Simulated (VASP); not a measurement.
# LuSb: the relaxed cell at several levels of theory

How much does the relaxed cell of LuSb depend on the functional? The starting structure is a computed structure from the Materials Project. The first relaxation on each setting starts from this cell expanded by 3 % in volume.

Main program and level: VASP 6.6.1; Kohn-Sham DFT with plane waves and PAW; PBEsol, LDA, PBE, PBEsol + D3(BJ), r2SCAN, r2SCAN + rVV10, optB86b-vdW and TPSS.

## (1) The starting structure

Symmetry: Fm-3m, No. 225, cubic system. Conventional cell: a = 6.079 Å, b = 6.079 Å, c = 6.079 Å, α = 90.00°, β = 90.00°, γ = 90.00°. Lu has 6 Sb at 3.04 Å nearest. Nearest to Sb lie 6 Lu at 3.04 Å. Farther neighbours are not listed.

## (2) Relaxation with PBEsol

PBEsol restores the gradient expansion of exchange and is tuned for the cells of solids. This run starts from the cell of an earlier relaxation, which isn't shown; the restart sets up the plane waves anew.

File INCAR:

```
SYSTEM = LuSb
PREC = Accurate
ENCUT = 450
EDIFF = 1E-06
NELM = 100
ISMEAR = 1
SIGMA = 0.15
LREAL = .FALSE.
ALGO = Normal
GGA = PS
NBANDS = 13
LORBIT = 11
LWAVE = .FALSE.
LCHARG = .FALSE.
KPAR = 4
IBRION = 2
NSW = 50
ISIF = 3
EDIFFG = -0.004
```

File POSCAR:

```
LuSb
1.0
    0.0000000000      3.0024981694      3.0024981694
    3.0024981694      0.0000000000      3.0024981694
    3.0024981694      3.0024981694      0.0000000000
Lu Sb
1 1
Direct
    0.0000000000      0.0000000000      0.0000000000
    0.5000000000      0.5000000000      0.5000000000
```

File KPOINTS:

```
Automatic mesh
0
Gamma
12 12 12
0 0 0
```

PAW data sets: Lu_3 and Sb (PBE family, release 64).

Command:

```sh
$ mpirun -np 4 vasp_std
```

The log of the run:

```text
[banner, memory and clock lines left out]
running    4 mpi-ranks, on    1 nodes
 distrk:  each k-point on    1 cores,    4 groups
 distr:  one band on    1 cores,    1 groups

 POSCAR found type information on POSCAR LuSb
 POSCAR found :  2 types and       2 ions
|                                                                             |
|               ----> ADVICE to this user running VASP <----                  |
|                                                                             |
|     You enforced a specific xc type in the INCAR file but a different       |
|     [... a line on the potential file left out ...]
|     I HOPE YOU KNOW WHAT YOU ARE DOING!                                     |
|                                                                             |

 LDA part: xc-table for (Slater+PW92), standard interpolation
 POSCAR, INCAR and KPOINTS ok, starting setup
 FFT: planning ... GRIDC
 FFT: planning ... GRID_SOFT
 FFT: planning ... GRID
 WAVECAR not read
 entering main loop
       N       E                     dE             d eps       ncg     rms          rms(c)
DAV:   1     0.360177865584E+02    0.36018E+02   -0.58344E+03  2848   0.973E+02
DAV:   2    -0.101157529740E+02   -0.46134E+02   -0.43578E+02  3192   0.373E+02
DAV:   3    -0.116693730849E+02   -0.15536E+01   -0.15435E+01  2596   0.460E+01
DAV:   4    -0.116826323259E+02   -0.13259E-01   -0.13210E-01  3233   0.330E+00
DAV:   5    -0.116827827601E+02   -0.15043E-03   -0.15043E-03  2548   0.323E-01    0.205E+01
DAV:   6    -0.115237478620E+02    0.15903E+00   -0.27742E-01  3233   0.739E+00    0.128E+01
DAV:   7    -0.115336316128E+02   -0.98838E-02   -0.19455E-01  3242   0.694E+00    0.103E+00
DAV:   8    -0.115241871897E+02    0.94444E-02   -0.44739E-02  3376   0.281E+00    0.134E-01
DAV:   9    -0.115241719465E+02    0.15243E-04   -0.13724E-03  3030   0.340E-01    0.962E-02
DAV:  10    -0.115241733874E+02   -0.14409E-05   -0.12385E-04  3179   0.814E-02    0.767E-02
DAV:  11    -0.115241691213E+02    0.42661E-05   -0.23501E-05  3385   0.655E-02    0.713E-03
DAV:  12    -0.115241691862E+02   -0.64935E-07   -0.50303E-07  1071   0.805E-03
   1 F= -.11524169E+02 E0= -.11524246E+02  d E =-.115242E+02
 curvature:   0.00 expect dE= 0.000E+00 dE for cont linesearch  0.000E+00
 trial: gam= 0.00000 g(F)=  0.153E-61 g(S)=  0.115E-05 ort = 0.000E+00 (trialstep = 0.100E+01)
 search vector abs. value=  0.115E-05
 reached required accuracy - stopping structural energy minimisation
```

The job ended after 17 s (4 MPI ranks of Intel Xeon Platinum 8488C (Sapphire Rapids), shared host; peak memory 0.75 GiB; 49 s of CPU time).

Lines that name or quote the potential files are left out of all logs, and their timing lines are given in words.

Parts of OUTCAR (step 2):

```text
ion  position               nearest neighbor table
   1  0.000  0.000  0.000-   2 3.00   2 3.00   2 3.00   2 3.00   2 3.00   2 3.00
   2  0.500  0.500  0.500-   1 3.00   1 3.00   1 3.00   1 3.00   1 3.00   1 3.00

  LATTYP: Found a face centered cubic cell.
 ALAT       =     6.0049963388

 Subroutine GETGRP returns: Found 48 space group operations
 (whereof 48 operations were pure point group operations)

The static configuration has the point symmetry O_h .

 Found     72 irreducible k-points:

   k-points           NKPTS =     72   k-points in BZ     NKDIM =     72   number of bands    NBANDS=     13

   dimension x,y,z NGX =    30 NGY =   30 NGZ =   30
   dimension x,y,z NGXF=    60 NGYF=   60 NGZF=   60

   ENCUT  =  450.0 eV  33.07 Ry    5.75 a.u.   7.34  7.34  7.34*2*pi/ulx,y,z

   NELECT =      14.0000    total number of electrons

 k-points in reciprocal lattice and weights: Automatic mesh
   0.00000000  0.00000000  0.00000000       0.001
   0.08333333  0.00000000  0.00000000       0.005
   0.16666667  0.00000000  0.00000000       0.005
   0.25000000  0.00000000  0.00000000       0.005
   0.33333333  0.00000000  0.00000000       0.005
   0.41666667  0.00000000  0.00000000       0.005
   0.50000000  0.00000000  0.00000000       0.002
   0.08333333  0.08333333  0.00000000       0.003
   0.16666667  0.08333333  0.00000000       0.014
[...]
-0.33333333  0.50000000  0.16666667       0.007
  -0.25000000  0.50000000  0.25000000       0.003

 average (electrostatic) potential at core
       1 -30.1602       2 -86.0786

 E-fermi :   5.2798

 k-point     1 :       0.0000    0.0000    0.0000
  band No.  band energies     occupation
      1     -21.6801      2.00000
      2     -21.6801      2.00000
      3     -21.6801      2.00000
      4      -5.2060      2.00000
      5       6.2236     -0.00000
      6       6.2236     -0.00000
      7       6.2236     -0.00000
      8       6.5480     -0.00000
      9       6.5480     -0.00000
    ...

 k-point     2 :       0.0833    0.0000    0.0000
  band No.  band energies     occupation
      1     -21.6851      2.00000
      2     -21.6803      2.00000
      3     -21.6803      2.00000
      4      -5.1193      2.00000
      5       5.2418      1.41367
      6       5.6369     -0.00388
      7       5.6369     -0.00388
      8       6.7359     -0.00000
      9       6.7359     -0.00000
     10       6.9484     -0.00000
    ...

 k-point     3 :       0.1667    0.0000    0.0000
  band No.  band energies     occupation
    ...
      3     -21.6809      2.00000
      4      -4.8663      2.00000
      5       3.9201      2.00000
      6       4.9002      2.00202
      7       4.9002      2.00202
      8       7.0098     -0.00000
      9       7.0098     -0.00000
     10       7.0973     -0.00000
     11       9.0518      0.00000
     12       9.0518      0.00000
    ...

  Total       -0.0039887     -0.0039887     -0.0039887      0.0000000      0.0000000     -0.0000000
  in kB       -0.1180483     -0.1180483     -0.1180483      0.0000000      0.0000000     -0.0000000
  external PRESSURE =      -0.1180483 kB  Pullay stress =       0.0000000 kB

  energy-cutoff  :      450.00
  volume of cell :       54.14
      direct lattice vectors                 reciprocal lattice vectors
     0.000000000  3.002498169  3.002498169    -0.166527995  0.166527995  0.166527995
     3.002498169  0.000000000  3.002498169     0.166527995 -0.166527995  0.166527995
     3.002498169  3.002498169  0.000000000     0.166527995  0.166527995 -0.166527995

 POSITION                                       TOTAL-FORCE (eV/Angst)
 -----------------------------------------------------------------------------------
      0.00000      0.00000      0.00000         0.000000      0.000000      0.000000
      3.00250      3.00250      3.00250        -0.000000     -0.000000      0.000000
 -----------------------------------------------------------------------------------
    total drift:                               -0.000000      0.000000      0.000000

  FREE ENERGIE OF THE ION-ELECTRON SYSTEM (eV)
  ---------------------------------------------------
  free  energy   TOTEN  =       -11.5241691862 eV

  energy  without entropy=      -11.5243992036  energy(sigma->0) =      -11.52424586

 reached required accuracy - stopping structural energy minimisation

 total charge
# of ion       s       p       d       tot
------------------------------------------
    1        0.346   6.514   0.996   7.856
    2        1.114   1.479   0.016   2.609
--------------------------------------------------
tot          1.460   7.993   1.012  10.465

[... 3 further parts left out ...]
```

CONTCAR:

```
LuSb
   1.00000000000000
     0.0000000000000000    3.0024981693999999    3.0024981693999999
     3.0024981693999999    0.0000000000000000    3.0024981693999999
     3.0024981693999999    3.0024981693999999    0.0000000000000000
  Lu              Sb
     1     1
Direct
     0.0000000000000000    0.0000000000000000    0.0000000000000000
     0.5000000000000000    0.5000000000000000    0.5000000000000000
```

The data set Lu_3 holds the 4f electrons frozen in the core, so no f bands or f moments appear. The PAW data sets were made with PBE, which is usual practice but a small mismatch for other functionals. The run keeps the 48 symmetry operations of its start, so it cannot find a distortion of lower symmetry.

With PBEsol the relaxed cell holds 27.068 Å³ an atom, -3.59 % against the starting cell, with a = 6.005 Å.

## (3) Relaxation with LDA

LDA, the lowest rung, knows the local density alone. This run starts from the cell of an earlier relaxation, which isn't shown; the restart sets up the plane waves anew.

Edit INCAR of step 2 so:

```diff
@@ -9,3 +9,3 @@
 ALGO = Normal
-GGA = PS
+GGA = CA
 NBANDS = 13
```

File POSCAR:

```
LuSb
1.0
    0.0000000000      2.9745233838      2.9745233838
    2.9745233838      0.0000000000      2.9745233838
    2.9745233838      2.9745233838      0.0000000000
Lu Sb
1 1
Direct
    0.0000000000      0.0000000000      0.0000000000
    0.5000000000      0.5000000000      0.5000000000
```

KPOINTS is that of step 2.

Command:

```sh
$ mpirun -np 4 vasp_std
```

The log of the run:

```text
[banner, memory and clock lines left out]
running    4 mpi-ranks, on    1 nodes
[...]
[... a notice as in an earlier step ...]

 LDA part: xc-table for (Slater(with rela. corr.)+CA(PZ))
 , standard interpolation
 POSCAR, INCAR and KPOINTS ok, starting setup
[...]
entering main loop
       N       E                     dE             d eps       ncg     rms          rms(c)
DAV:   1     0.353637890301E+02    0.35364E+02   -0.57541E+03  2853   0.966E+02
DAV:   2    -0.106748017341E+02   -0.46039E+02   -0.43658E+02  3176   0.387E+02
DAV:   3    -0.122136676034E+02   -0.15389E+01   -0.15235E+01  2624   0.454E+01
DAV:   4    -0.122288083376E+02   -0.15141E-01   -0.15074E-01  3152   0.328E+00
[...]
DAV:  10    -0.120520946804E+02    0.25547E-05   -0.10718E-04  3126   0.727E-02    0.721E-02
DAV:  11    -0.120520902203E+02    0.44602E-05   -0.17232E-05  3271   0.597E-02    0.102E-02
DAV:  12    -0.120520902541E+02   -0.33814E-07   -0.44674E-07  1061   0.769E-03
   1 F= -.12052090E+02 E0= -.12052113E+02  d E =-.120521E+02
[...]
N       E                     dE             d eps       ncg     rms          rms(c)
DAV:   1    -0.120521200733E+02   -0.29853E-04   -0.78270E-04  1872   0.832E-01    0.394E-02
DAV:   2    -0.120521016186E+02    0.18455E-04   -0.37103E-05  3182   0.916E-02    0.210E-02
DAV:   3    -0.120520920348E+02    0.95837E-05   -0.19293E-05  2988   0.929E-02    0.892E-03
DAV:   4    -0.120520920282E+02    0.66377E-08   -0.45302E-07  1036   0.581E-03
   2 F= -.12052092E+02 E0= -.12052113E+02  d E =-.177412E-05
 trial-energy change:   -0.000002  1 .order   -0.000001   -0.000011    0.000008
 step:   0.5748(harm=  0.5748)  dis= 0.00000  next Energy=   -12.052093 (dE=-0.304E-05)
[...]
N       E                     dE             d eps       ncg     rms          rms(c)
DAV:   1    -0.120520984149E+02   -0.63800E-05   -0.13669E-04  1872   0.347E-01    0.166E-02
DAV:   2    -0.120520952139E+02    0.32009E-05   -0.65455E-06  3145   0.376E-02    0.901E-03
DAV:   3    -0.120520935384E+02    0.16756E-05   -0.32971E-06  2948   0.381E-02    0.369E-03
DAV:   4    -0.120520935372E+02    0.12039E-08   -0.73056E-08   936   0.246E-03
   3 F= -.12052094E+02 E0= -.12052115E+02  d E =-.328308E-05
[...]
reached required accuracy - stopping structural energy minimisation
```

It took 27 s on 4 MPI ranks; peak memory 0.72 GiB; 89 s of CPU time.

Parts of OUTCAR (step 3):

```text
  Total       -0.0005888     -0.0005888     -0.0005888      0.0000000      0.0000000      0.0000000
  in kB       -0.0179316     -0.0179316     -0.0179316      0.0000000      0.0000000      0.0000000
  external PRESSURE =      -0.0179316 kB  Pullay stress =       0.0000000 kB

 POSITION                                       TOTAL-FORCE (eV/Angst)
 -----------------------------------------------------------------------------------
      0.00000      0.00000      0.00000         0.000000      0.000000     -0.000000
      2.97403      2.97403      2.97403        -0.000000     -0.000000      0.000000
 -----------------------------------------------------------------------------------
    total drift:                               -0.000000      0.000000      0.000000

  FREE ENERGIE OF THE ION-ELECTRON SYSTEM (eV)
  ---------------------------------------------------
  free  energy   TOTEN  =       -12.0520935372 eV

  energy  without entropy=      -12.0521590409  energy(sigma->0) =      -12.05211537

[... 2 parts as in an earlier step ...]

[... 2 further parts left out ...]
[key lines of the parts left out:]
E-fermi :   5.3449
```

With LDA the relaxed cell holds 26.305 Å³ an atom, -6.31 % against the starting cell, with a = 5.948 Å. That is -2.82 % from PBEsol.

## (4) Relaxation with PBE

PBE, the usual starting point, adds the gradient of the density.

Edit INCAR of step 3 so:

```diff
@@ -9,3 +9,3 @@
 ALGO = Normal
-GGA = CA
+GGA = PE
 NBANDS = 13
```

File POSCAR:

```
LuSb
1.0
    0.0000000000      3.0694251907      3.0694251907
    3.0694251907      0.0000000000      3.0694251907
    3.0694251907      3.0694251907      0.0000000000
Lu Sb
1 1
Direct
    0.0000000000      0.0000000000      0.0000000000
    0.5000000000      0.5000000000      0.5000000000
```

KPOINTS is that of step 3.

Command:

```sh
$ mpirun -np 4 vasp_std
```

The log of the run:

```text
[banner, memory and clock lines left out]
running    4 mpi-ranks, on    1 nodes
[...]
LDA part: xc-table for (Slater+PW92), standard interpolation
 POSCAR, INCAR and KPOINTS ok, starting setup
[...]
entering main loop
       N       E                     dE             d eps       ncg     rms          rms(c)
DAV:   1     0.362814700228E+02    0.36281E+02   -0.58936E+03  2828   0.962E+02
DAV:   2    -0.918181449037E+01   -0.45463E+02   -0.42837E+02  3216   0.365E+02
DAV:   3    -0.108033369154E+02   -0.16215E+01   -0.16101E+01  2645   0.454E+01
DAV:   4    -0.108174658379E+02   -0.14129E-01   -0.14064E-01  3198   0.334E+00
[...]
DAV:  11    -0.106170661125E+02    0.15142E-06   -0.30732E-05  3373   0.685E-02    0.170E-02
DAV:  12    -0.106170650956E+02    0.10169E-05   -0.56964E-07  1081   0.159E-02    0.826E-03
DAV:  13    -0.106170649569E+02    0.13871E-06   -0.52891E-07  1112   0.113E-02
   1 F= -.10617065E+02 E0= -.10617211E+02  d E =-.106171E+02
[...]
DAV:   5    -0.106203242778E+02    0.20256E-04   -0.22278E-04  2800   0.112E-01    0.197E-02
DAV:   6    -0.106203222443E+02    0.20335E-05   -0.15578E-05  3175   0.684E-02    0.102E-02
DAV:   7    -0.106203222243E+02    0.20052E-07   -0.35665E-07  1066   0.129E-02
   2 F= -.10620322E+02 E0= -.10620475E+02  d E =-.325727E-02
 trial-energy change:   -0.003257  1 .order   -0.003119   -0.016049    0.009811
 step:   0.6281(harm=  0.6206)  dis= 0.00000  next Energy=   -10.622139 (dE=-0.507E-02)
[...]
N       E                     dE             d eps       ncg     rms          rms(c)
DAV:   1    -0.106279648126E+02   -0.76426E-02   -0.16395E-01  1872   0.117E+01    0.525E-01
DAV:   2    -0.106241981476E+02    0.37667E-02   -0.77039E-03  3218   0.137E+00    0.285E-01
DAV:   3    -0.106221824855E+02    0.20157E-02   -0.39557E-03  3013   0.128E+00    0.117E-01
DAV:   4    -0.106221820995E+02    0.38595E-06   -0.11304E-04  2762   0.870E-02    0.816E-02
DAV:   5    -0.106221748368E+02    0.72627E-05   -0.29712E-05  2811   0.416E-02    0.682E-03
DAV:   6    -0.106221744169E+02    0.41999E-06   -0.14011E-06  1270   0.278E-02
   3 F= -.10622174E+02 E0= -.10622336E+02  d E =-.510946E-02
[...]
reached required accuracy - stopping structural energy minimisation
```

The job ended after 34 s (4 MPI ranks; peak memory 0.81 GiB).

OUTCAR, selected parts (step 4):

```text
  Total        0.0033016      0.0033016      0.0033016      0.0000000      0.0000000      0.0000000
  in kB        0.0934455      0.0934455      0.0934455      0.0000000      0.0000000      0.0000000
  external PRESSURE =       0.0934455 kB  Pullay stress =       0.0000000 kB

 POSITION                                       TOTAL-FORCE (eV/Angst)
 -----------------------------------------------------------------------------------
      0.00000      0.00000      0.00000         0.000000      0.000000      0.000000
      3.04752      3.04752      3.04752        -0.000000     -0.000000     -0.000000
 -----------------------------------------------------------------------------------
    total drift:                               -0.000000      0.000000      0.000000

  FREE ENERGIE OF THE ION-ELECTRON SYSTEM (eV)
  ---------------------------------------------------
  free  energy   TOTEN  =       -10.6221744169 eV

  energy  without entropy=      -10.6226604745  energy(sigma->0) =      -10.62233644

[... 2 parts as in an earlier step ...]

[... 2 further parts left out ...]
[key lines of the parts left out:]
E-fermi :   5.1407
```

With PBE the relaxed cell holds 28.304 Å³ an atom, +0.81 % against the starting cell, with a = 6.095 Å. That is +4.57 % from PBEsol.

(Continued in part 2 of 2.)

[Lines on the potential files, build, host, timing and source positions are cut from VASP's logs without a mark.]

[Logs are printed without paths, hosts, clocks, repeated set-up lines and the standing remarks that a program may print on its own settings, such as how far it seeks lower states.]

[Hosts, paths, dates, database ids (printed as entryN), source tags and the programs' standing remarks are cut or masked in the printed files.]
